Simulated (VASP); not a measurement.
# MgF2 (Sellaite) under strain, part 4 of 4

Aim: follow the gap and pressure of MgF2 (Sellaite) through compression, expansion and shear. All runs use LDA. Left out of this account: 1 further run (fields: a reference on another mesh). The start is a cell from a database of measured crystal structures.

VASP 6.6.1; LDA; plane waves and PAW (Mg, F).

So far, least gap on mesh and path (eV): step 2 (bands, cell as listed) 6.75; step 3 (cell volume +4.0 %) 6.49; step 4 (cell volume +8.0 %) 6.24; step 5 (bands, sheared, principal strains -1.3, -0.2, +1.5 %) 6.74; step 6 (cell volume -4.0 %) 7.04.

## Step 7: Bands, volume times 0.92

The cell is scaled evenly once more. A prediction first. A parabola through the 4 pressures of evenly scaled cells so far, P = -6.22 -93.9 t +206 t² GPa with t = ln(V/V₁) and V₁ the volume at scale 1, gives 3.04 GPa at t = -0.0834. A straight line through the gaps, 6.758 -6.84 t eV, gives 7.33 eV.

INCAR

```
SYSTEM = MgF2
PREC = Accurate
ENCUT = 520
EDIFF = 1E-06
NELM = 100
ISMEAR = -1
SIGMA = 0.05
LREAL = .FALSE.
ALGO = Normal
GGA = CA
NBANDS = 32
LORBIT = 11
LWAVE = .FALSE.
LCHARG = .FALSE.
KPAR = 4
```

POSCAR

```
MgF2
1.0
    4.4982233213      0.0000000000      0.0000000000
    0.0000000000      4.4982233213      0.0000000000
    0.0000000000      0.0000000000      2.9683410976
Mg F
2 4
Direct
    0.0000000000      0.0000000000      0.0000000000
    0.5000000000      0.5000000000      0.5000000000
    0.3030000000      0.3030000000      0.0000000000
    0.1970000000      0.8030000000      0.5000000000
    0.6970000000      0.6970000000      0.0000000000
    0.8030000000      0.1970000000      0.5000000000
```

KPOINTS

```
Automatic mesh
0
Gamma
5 5 8
0 0 0
```

KPOINTS_OPT

```
Line mode
16
Line-mode
Reciprocal
  0.00000000   0.00000000   0.00000000 GAMMA
  0.00000000   0.50000000   0.00000000 X

  0.00000000   0.50000000   0.00000000 X
  0.50000000   0.50000000   0.00000000 M

  0.50000000   0.50000000   0.00000000 M
  0.00000000   0.00000000   0.00000000 GAMMA

  0.00000000   0.00000000   0.00000000 GAMMA
  0.00000000   0.00000000   0.50000000 Z

  0.00000000   0.00000000   0.50000000 Z
  0.00000000   0.50000000   0.50000000 R

  0.00000000   0.50000000   0.50000000 R
  0.50000000   0.50000000   0.50000000 A

  0.50000000   0.50000000   0.50000000 A
  0.00000000   0.00000000   0.50000000 Z

  0.00000000   0.50000000   0.00000000 X
  0.00000000   0.50000000   0.50000000 R

  0.50000000   0.50000000   0.00000000 M
  0.50000000   0.50000000   0.50000000 A
```

Potentials, in the order of the species: Mg and F (LDA family, release 64).

The run is started by

```sh
$ mpirun -np 4 vasp_std
```

What it wrote:

```text
[... set-up lines as in an earlier step ...]
 entering main loop
       N       E                     dE             d eps       ncg     rms          rms(c)
DAV:   1     0.136834121891E+03    0.13683E+03   -0.17352E+04  2032   0.950E+02
DAV:   2    -0.320916017899E+02   -0.16893E+03   -0.16423E+03  2288   0.246E+02
DAV:   3    -0.375973575407E+02   -0.55058E+01   -0.54865E+01  2296   0.386E+01
DAV:   4    -0.376211628169E+02   -0.23805E-01   -0.23805E-01  2120   0.286E+00
DAV:   5    -0.376212696640E+02   -0.10685E-03   -0.10685E-03  2296   0.176E-01    0.961E+00
DAV:   6    -0.351386983422E+02    0.24826E+01   -0.55338E+00  2120   0.153E+01    0.276E+00
DAV:   7    -0.350906898384E+02    0.48009E-01   -0.69770E-02  2088   0.150E+00    0.177E+00
DAV:   8    -0.350647913235E+02    0.25899E-01   -0.30729E-02  2184   0.142E+00    0.226E-01
DAV:   9    -0.350644634091E+02    0.32791E-03   -0.47162E-04  2256   0.144E-01    0.111E-01
DAV:  10    -0.350644707233E+02   -0.73143E-05   -0.11514E-04  2184   0.685E-02    0.185E-02
DAV:  11    -0.350644672651E+02    0.34583E-05   -0.12620E-05  2224   0.243E-02    0.428E-03
DAV:  12    -0.350644671932E+02    0.71837E-07   -0.20161E-07  1344   0.419E-03
   1 F= -.35064467E+02 E0= -.35064467E+02  d E =-.948745E-11
 Start KPOINTS_OPT (optional k-point list driver)
k-point batch [1-30\144]
       N       E                     dE             ncg
DAV:   1    -0.156906944488E+04   -0.14359E+05     2032
DAV:   2    -0.686214550095E+04   -0.52931E+04     2280
DAV:   3    -0.704773847073E+04   -0.18559E+03     2376
DAV:   4    -0.704854184323E+04   -0.80337E+00     2072
DAV:   5    -0.704854533442E+04   -0.34912E-02     2272
DAV:   6    -0.704854535297E+04   -0.18548E-04     2016
DAV:   7    -0.704854535313E+04   -0.15752E-06     1816
[...]
k-point batch [121-144\144]
       N       E                     dE             ncg
DAV:   1     0.259354852109E+04   -0.28284E+05     1632
DAV:   2    -0.143856719122E+04   -0.40321E+04     1872
DAV:   3    -0.157712123919E+04   -0.13855E+03     1816
DAV:   4    -0.157772510417E+04   -0.60386E+00     1664
DAV:   5    -0.157772780269E+04   -0.26985E-02     1816
DAV:   6    -0.157772781742E+04   -0.14724E-04     1632
DAV:   7    -0.157772781752E+04   -0.98140E-07     1432
```

Run time: 17 s. Hardware: 4 MPI ranks of AMD EPYC 9R45, shared host; peak memory 0.75 GiB.

OUTCAR, selected parts (step 7):

```text
   ENCUT  =  520.0 eV  38.22 Ry    6.18 a.u.   8.36  8.36  5.52*2*pi/ulx,y,z

   NELECT =      32.0000    total number of electrons

 E-fermi :   0.0380

 k-point     1 :       0.0000    0.0000    0.0000
  band No.  band energies     occupation
    ...
     12      -2.4116      2.00000
     13      -1.8152      2.00000
     14      -1.3865      2.00000
     15      -1.3865      2.00000
     16      -1.0493      2.00000
     17       6.3037      0.00000
     18      11.3494      0.00000
     19      11.3494      0.00000
     20      12.6740      0.00000
     21      13.5614      0.00000
    ...

  Total        1.0419117      1.0419117      1.5410344     -0.0000000      0.0000000      0.0000000
  in kB       27.7936547     27.7936547     41.1080687     -0.0000000      0.0000000      0.0000000
  external PRESSURE =      32.2317927 kB  Pullay stress =       0.0000000 kB

 POSITION                                       TOTAL-FORCE (eV/Angst)
 -----------------------------------------------------------------------------------
      0.00000      0.00000      0.00000         0.000000      0.000000     -0.000000
      2.24911      2.24911      1.48417         0.000000      0.000000     -0.000000
      1.36296      1.36296      0.00000        -0.063528     -0.063528      0.000000
      0.88615      3.61207      1.48417         0.063528     -0.063528     -0.000000
      3.13526      3.13526      0.00000         0.063528      0.063528     -0.000000
      3.61207      0.88615      1.48417        -0.063528      0.063528     -0.000000
 -----------------------------------------------------------------------------------
    total drift:                                0.000000     -0.000000     -0.000000

  FREE ENERGIE OF THE ION-ELECTRON SYSTEM (eV)
  ---------------------------------------------------
  free  energy   TOTEN  =       -35.0644671932 eV

  energy  without entropy=      -35.0644671932  energy(sigma->0) =      -35.06446719

[... 5 parts as in an earlier step ...]

[... 11 further parts left out ...]
```

This step gave:

* free energy (TOTEN): -35.06 eV
* Fermi energy: 0.038 eV
* pressure: 3.223 GPa
* least gap on mesh and path: 7.353 eV
* least direct gap on mesh and path: 7.353 eV

The electronic bands at the labelled points (eV, zero at the valence-band top; v1 is the highest filled band, c1 the lowest empty one):

```
          point     v4     v3     v2     v1     c1     c2     c3     c4
              Γ  -0.77  -0.34  -0.34   0.00   7.35  12.40  12.40  13.72
0.47 of the way  -0.86  -0.84  -0.39  -0.15   8.04  11.64  12.75  13.92
              X  -1.07  -1.07  -0.43  -0.43   9.84   9.84  13.66  13.66
0.47 of the way  -1.16  -1.16  -0.57  -0.57  10.29  10.29  13.10  13.10
              M  -1.05  -1.05  -0.91  -0.91  11.51  11.51  11.76  11.76
0.47 of the way  -1.24  -0.98  -0.57  -0.35   8.98  11.88  11.99  13.84
              Γ  -0.77  -0.34  -0.34   0.00   7.35  12.40  12.40  13.72
0.47 of the way  -1.71  -0.55  -0.55  -0.32   8.87  13.55  13.55  14.20
              Z  -1.37  -1.37  -0.99  -0.99  12.19  12.19  15.10  15.10
0.53 of the way  -1.08  -1.08  -0.87  -0.87  12.50  12.50  14.67  14.67
              R  -0.83  -0.83  -0.77  -0.77  13.01  13.01  13.89  13.89
0.47 of the way  -0.83  -0.83  -0.65  -0.65  13.09  13.09  13.92  13.92
              A  -0.70  -0.70  -0.53  -0.53  13.34  13.34  13.86  13.86
0.47 of the way  -1.00  -0.86  -0.78  -0.78  12.58  12.90  14.17  14.92
              Z  -1.37  -1.37  -0.99  -0.99  12.19  12.19  15.10  15.10
      jump to X  -1.07  -1.07  -0.43  -0.43   9.84   9.84  13.66  13.66
0.53 of the way  -1.01  -1.01  -0.56  -0.56  11.17  11.17  14.87  14.87
              R  -0.83  -0.83  -0.77  -0.77  13.01  13.01  13.89  13.89
      jump to M  -1.05  -1.05  -0.91  -0.91  11.51  11.51  11.76  11.76
0.47 of the way  -0.82  -0.82  -0.72  -0.72  12.21  12.21  12.69  12.69
              A  -0.70  -0.70  -0.53  -0.53  13.34  13.34  13.86  13.86
```

Of the projections kept (Mg, F), the largest for each band there; the rest of the weight can lie on other orbitals:

```
point      v4      v3      v2      v1      c1       c2       c3       c4
    Γ  F 0.98  F 1.00  F 1.00  F 1.00  F 0.54  Mg 0.60  Mg 0.60  Mg 0.98
    X  F 0.98  F 0.98  F 1.00  F 1.00  F 0.64   F 0.64  Mg 0.65  Mg 0.65
    M  F 0.97  F 0.97  F 0.99  F 0.99  F 0.79   F 0.79   F 0.51   F 0.51
    Γ  F 0.98  F 1.00  F 1.00  F 1.00  F 0.54  Mg 0.60  Mg 0.60  Mg 0.98
    Z  F 1.00  F 1.00  F 0.99  F 0.99  F 0.72   F 0.72   F 0.66   F 0.66
    R  F 0.98  F 0.98  F 1.00  F 1.00  F 0.68   F 0.68   F 0.66   F 0.66
```

Force by atom:

```
atom  x (eV/Å)  y (eV/Å)  z (eV/Å)    size
 Mg1    0.0000    0.0000    0.0000  0.0000
 Mg2    0.0000    0.0000    0.0000  0.0000
  F3   -0.0635   -0.0635    0.0000  0.0898
  F4    0.0635   -0.0635    0.0000  0.0898
  F5    0.0635    0.0635    0.0000  0.0898
  F6   -0.0635    0.0635    0.0000  0.0898
```

The gap is 7.35 eV, direct at Γ. That is +0.60 eV from the cell as listed. The pressure is 3.22 GPa. The parabola predicted 3.04 GPa, -0.19 GPa off. The line predicted a gap of 7.33 eV, -0.02 eV off.

## Step 8: Bands, atoms displaced by up to 0.12 Å

The atoms are moved off their sites at random, as a crude picture of disorder.

INCAR is that of step 7.

POSCAR

```
MgF2
1.0
    4.6250000000      0.0000000000      0.0000000000
    0.0000000000      4.6250000000      0.0000000000
    0.0000000000      0.0000000000      3.0520000000
Mg F
2 4
Direct
    0.0067400000     -0.0099870000      0.0118080000
    0.4773240000      0.4967180000      0.5202170000
    0.2953100000      0.3095880000     -0.0339710000
    0.1832030000      0.8069540000      0.4906600000
    0.6915070000      0.6908460000     -0.0051170000
    0.8211240000      0.2069790000      0.5167310000
```

KPOINTS is that of step 7.

KPOINTS_OPT is that of step 7.

The run is started by

```sh
$ mpirun -np 4 vasp_std
```

What it wrote:

```text
[... set-up lines as in an earlier step ...]
 entering main loop
       N       E                     dE             d eps       ncg     rms          rms(c)
DAV:   1     0.138026968271E+03    0.13803E+03   -0.17129E+04  6936   0.937E+02
DAV:   2    -0.314704786395E+02   -0.16950E+03   -0.16443E+03  7736   0.241E+02
DAV:   3    -0.373653714548E+02   -0.58949E+01   -0.58737E+01  7896   0.398E+01
DAV:   4    -0.373923170534E+02   -0.26946E-01   -0.26945E-01  7072   0.302E+00
DAV:   5    -0.373924433759E+02   -0.12632E-03   -0.12632E-03  7920   0.190E-01    0.959E+00
DAV:   6    -0.348541055895E+02    0.25383E+01   -0.58509E+00  7280   0.154E+01    0.289E+00
DAV:   7    -0.347966748750E+02    0.57431E-01   -0.64147E-02  7224   0.144E+00    0.181E+00
DAV:   8    -0.347642948024E+02    0.32380E-01   -0.41796E-02  7768   0.162E+00    0.239E-01
DAV:   9    -0.347639059402E+02    0.38886E-03   -0.14812E-03  7424   0.251E-01    0.880E-02
DAV:  10    -0.347639579854E+02   -0.52045E-04   -0.47036E-05  7880   0.516E-02    0.587E-02
DAV:  11    -0.347639559249E+02    0.20605E-05   -0.52337E-05  7608   0.608E-02    0.915E-03
DAV:  12    -0.347639555129E+02    0.41199E-06   -0.90754E-06  7592   0.232E-02
   1 F= -.34763956E+02 E0= -.34763956E+02  d E =-.121823E-10
 Start KPOINTS_OPT (optional k-point list driver)
k-point batch [1-101\144]
       N       E                     dE             ncg
DAV:   1    -0.756055481289E+04   -0.86460E+05     6800
DAV:   2    -0.245696008356E+05   -0.17009E+05     7736
DAV:   3    -0.252080201458E+05   -0.63842E+03     7904
DAV:   4    -0.252109889725E+05   -0.29688E+01     6960
DAV:   5    -0.252110026249E+05   -0.13652E-01     7848
DAV:   6    -0.252110027018E+05   -0.76884E-04     6920
DAV:   7    -0.252110027024E+05   -0.54118E-06     6240
k-point batch [102-144\144]
       N       E                     dE             ncg
DAV:   1     0.534144968623E+05   -0.48178E+05     2896
DAV:   2     0.460861589370E+05   -0.73283E+04     3328
DAV:   3     0.458122579058E+05   -0.27390E+03     3296
DAV:   4     0.458109994229E+05   -0.12585E+01     2976
DAV:   5     0.458109936177E+05   -0.58052E-02     3296
DAV:   6     0.458109935850E+05   -0.32733E-04     2944
DAV:   7     0.458109935848E+05   -0.23488E-06     2624
```

It took 28 s on 4 MPI ranks; peak memory 1.4 GiB.

From OUTCAR (step 8):

```text
   NELECT =      32.0000    total number of electrons

 E-fermi :  -0.3248

 k-point     1 :       0.0000    0.0000    0.0000
  band No.  band energies     occupation
    ...
     12      -2.6759      2.00000
     13      -2.1348      2.00000
     14      -2.0453      2.00000
     15      -1.8337      2.00000
     16      -1.4165      2.00000
     17       5.1234      0.00000
     18      10.1551      0.00000
     19      10.3124      0.00000
     20      11.6600      0.00000
     21      12.2812      0.00000
    ...

  Total       -2.0465852     -1.8876510     -1.2003732      0.1362313     -0.9449253     -0.1831832
  in kB      -50.2264425    -46.3259449    -29.4590596      3.3433323    -23.1899635     -4.4956063
  external PRESSURE =     -42.0038157 kB  Pullay stress =       0.0000000 kB

 POSITION                                       TOTAL-FORCE (eV/Angst)
 -----------------------------------------------------------------------------------
      0.03117      4.57881      0.03604        -0.906622      0.621929     -0.474443
      2.20762      2.29732      1.58770         1.252006      0.347819     -1.338808
      1.36581      1.43184      2.94832        -0.311128     -0.601673      1.311832
      0.84731      3.73216      1.49749         0.621483     -0.481593      0.423036
      3.19822      3.19516      3.03638        -0.166462      0.199639      0.303218
      3.79770      0.95728      1.57706        -0.489277     -0.086121     -0.224834
 -----------------------------------------------------------------------------------
    total drift:                               -0.001418     -0.000476      0.000825

  FREE ENERGIE OF THE ION-ELECTRON SYSTEM (eV)
  ---------------------------------------------------
  free  energy   TOTEN  =       -34.7639555129 eV

  energy  without entropy=      -34.7639555129  energy(sigma->0) =      -34.76395551

[... 5 parts as in an earlier step ...]

[... 12 further parts left out ...]
```

Numbers from this step:

```yaml
irreducible_k_points: 101
symmetry_operations: 1
free_energy_toten: -34.76 eV
fermi_energy: -0.3248 eV
pressure: -4.200 GPa
least_gap_on_mesh_and_path: 6.540 eV
least_direct_gap_on_mesh_and_path: 6.540 eV
```

Electronic bands along the path, in eV, zero at the valence-band top; v1 is the highest filled band, c1 the lowest empty one:

```
          point     v4     v3     v2     v1     c1     c2     c3     c4
              Γ  -0.72  -0.63  -0.42   0.00   6.54  11.57  11.73  13.08
0.47 of the way  -0.99  -0.77  -0.49  -0.17   7.20  10.75  11.98  13.18
              X  -1.08  -0.88  -0.63  -0.37   8.84   9.02  12.68  12.94
0.47 of the way  -1.13  -0.93  -0.68  -0.48   9.26   9.45  12.05  12.28
              M  -1.16  -0.97  -0.77  -0.67  10.32  10.47  10.77  11.09
0.47 of the way  -1.24  -0.82  -0.67  -0.32   8.08  10.96  11.06  13.02
              Γ  -0.72  -0.63  -0.42   0.00   6.54  11.57  11.73  13.08
0.47 of the way  -1.39  -0.85  -0.59  -0.22   7.99  12.56  12.80  13.49
              Z  -1.52  -1.31  -0.93  -0.72  11.08  11.35  14.04  14.36
0.53 of the way  -1.36  -1.19  -0.77  -0.59  11.37  11.68  13.42  13.93
              R  -1.26  -1.11  -0.60  -0.48  11.88  12.16  12.68  13.08
0.47 of the way  -1.18  -1.06  -0.58  -0.44  12.00  12.27  12.69  13.14
              A  -1.02  -0.93  -0.52  -0.37  12.33  12.53  12.59  13.11
0.53 of the way  -1.28  -1.08  -0.73  -0.58  11.43  11.85  13.48  13.98
              Z  -1.52  -1.31  -0.93  -0.72  11.08  11.35  14.04  14.36
      jump to X  -1.08  -0.88  -0.63  -0.37   8.84   9.02  12.68  12.94
0.53 of the way  -1.11  -0.97  -0.60  -0.44  10.07  10.34  13.79  14.09
              R  -1.26  -1.11  -0.60  -0.48  11.88  12.16  12.68  13.08
      jump to M  -1.16  -0.97  -0.77  -0.67  10.32  10.47  10.77  11.09
0.47 of the way  -1.09  -1.01  -0.61  -0.50  10.96  11.30  11.67  11.87
              A  -1.02  -0.93  -0.52  -0.37  12.33  12.53  12.59  13.11
```

Of the projections kept (Mg, F), the largest for each band there; the rest of the weight can lie on other orbitals:

```
point      v4      v3      v2      v1      c1       c2       c3       c4
    Γ  F 0.98  F 1.00  F 1.00  F 1.00  F 0.51  Mg 0.60  Mg 0.60  Mg 0.89
    X  F 0.98  F 0.98  F 1.00  F 1.00  F 0.65   F 0.60  Mg 0.65  Mg 0.67
    M  F 0.98  F 0.98  F 0.99  F 0.99  F 0.78   F 0.51   F 0.51   F 0.71
    Γ  F 0.98  F 1.00  F 1.00  F 1.00  F 0.51  Mg 0.60  Mg 0.60  Mg 0.89
    Z  F 0.99  F 0.97  F 0.99  F 0.99  F 0.69   F 0.69   F 0.65   F 0.65
    R  F 0.98  F 0.98  F 0.99  F 0.99  F 0.67   F 0.64   F 0.64   F 0.58
```

Force by atom:

```
atom  x (eV/Å)  y (eV/Å)  z (eV/Å)  size
 Mg1     -0.91      0.62     -0.47  1.20
 Mg2      1.25      0.35     -1.34  1.87
  F3     -0.31     -0.60      1.31  1.48
  F4      0.62     -0.48      0.42  0.89
  F5     -0.17      0.20      0.30  0.40
  F6     -0.49     -0.09     -0.22  0.55
```

The gap is 6.54 eV, direct at Γ. That is -0.21 eV from the cell as listed. The pressure is -4.20 GPa, and the symmetry operations fall from 16 to 1.

## Step 9: The runs together

| cell | mesh | pressure (GPa) | gap (eV) | direct gap (eV) |
| --- | --- | --- | --- | --- |
| cell as listed | 5×5×8 | -6.24 | 6.753 | 6.753 |
| volume times 1.04 | 5×5×8 | -9.57 | 6.485 | 6.485 |
| volume times 1.08 | 5×5×8 | -12.23 | 6.236 | 6.236 |
| sheared, principal strains -1.3, -0.2, +1.5 % | 5×5×8 | -6.24 | 6.738 | 6.739 |
| volume times 0.96 | 5×5×8 | -2.04 | 7.042 | 7.042 |
| volume times 0.92 | 5×5×8 | 3.22 | 7.353 | 7.353 |
| atoms displaced by up to 0.12 Å | 5×5×8 | -4.20 | 6.540 | 6.540 |

## Step 10: Summary of results

| Quantity | Value |
| --- | --- |
| gap, cell as listed | 6.753 eV |
| gap, volume times 1.04 | 6.485 eV |
| gap, volume times 1.08 | 6.236 eV |
| gap, sheared, principal strains -1.3, -0.2, +1.5 % | 6.738 eV |
| gap, volume times 0.96 | 7.042 eV |
| gap, volume times 0.92 | 7.353 eV |
| gap, atoms displaced by up to 0.12 Å | 6.540 eV |
| bulk modulus at the listed volume, shape and positions held | 94.7 GPa |
| volume deformation potential of the gap | -6.95 eV |

What this shows: At the listed volume the gap of MgF2 (Sellaite) changes by -6.95 eV per unit of ln V, its volume deformation potential under even scaling. A real pressure also changes the shape of this cell, so no pressure coefficient follows. The slope of pressure against ln V at the listed volume gives a bulk modulus of 94.7 GPa at fixed shape and positions, an upper bound since the atoms bear forces (not that of equilibrium, since the cell bears -6.2 GPa there). With sheared, principal strains -1.3, -0.2, +1.5 %, the least gap on mesh and path moves by -0.01 eV. With atoms displaced by up to 0.12 Å, the least gap on mesh and path moves by -0.21 eV. The atoms were not relaxed in the changed cells. Semilocal functionals usually underestimate gaps.

[Lines on the potential files, build, host, timing and source positions are cut from VASP's logs without a mark.]

[Logs are printed without paths, hosts, clocks, repeated set-up lines and the standing remarks that a program may print on its own settings, such as how far it seeks lower states.]

[Hosts, paths, dates, database ids (printed as entryN), source tags and the programs' standing remarks are cut or masked in the printed files.]

[A measured line is paired with the nearest computed mode of its activity, which favours agreement.]

[In band tables of VASP the shares of atoms and orbitals are scaled to a sum of 1 inside the atoms' spheres.]
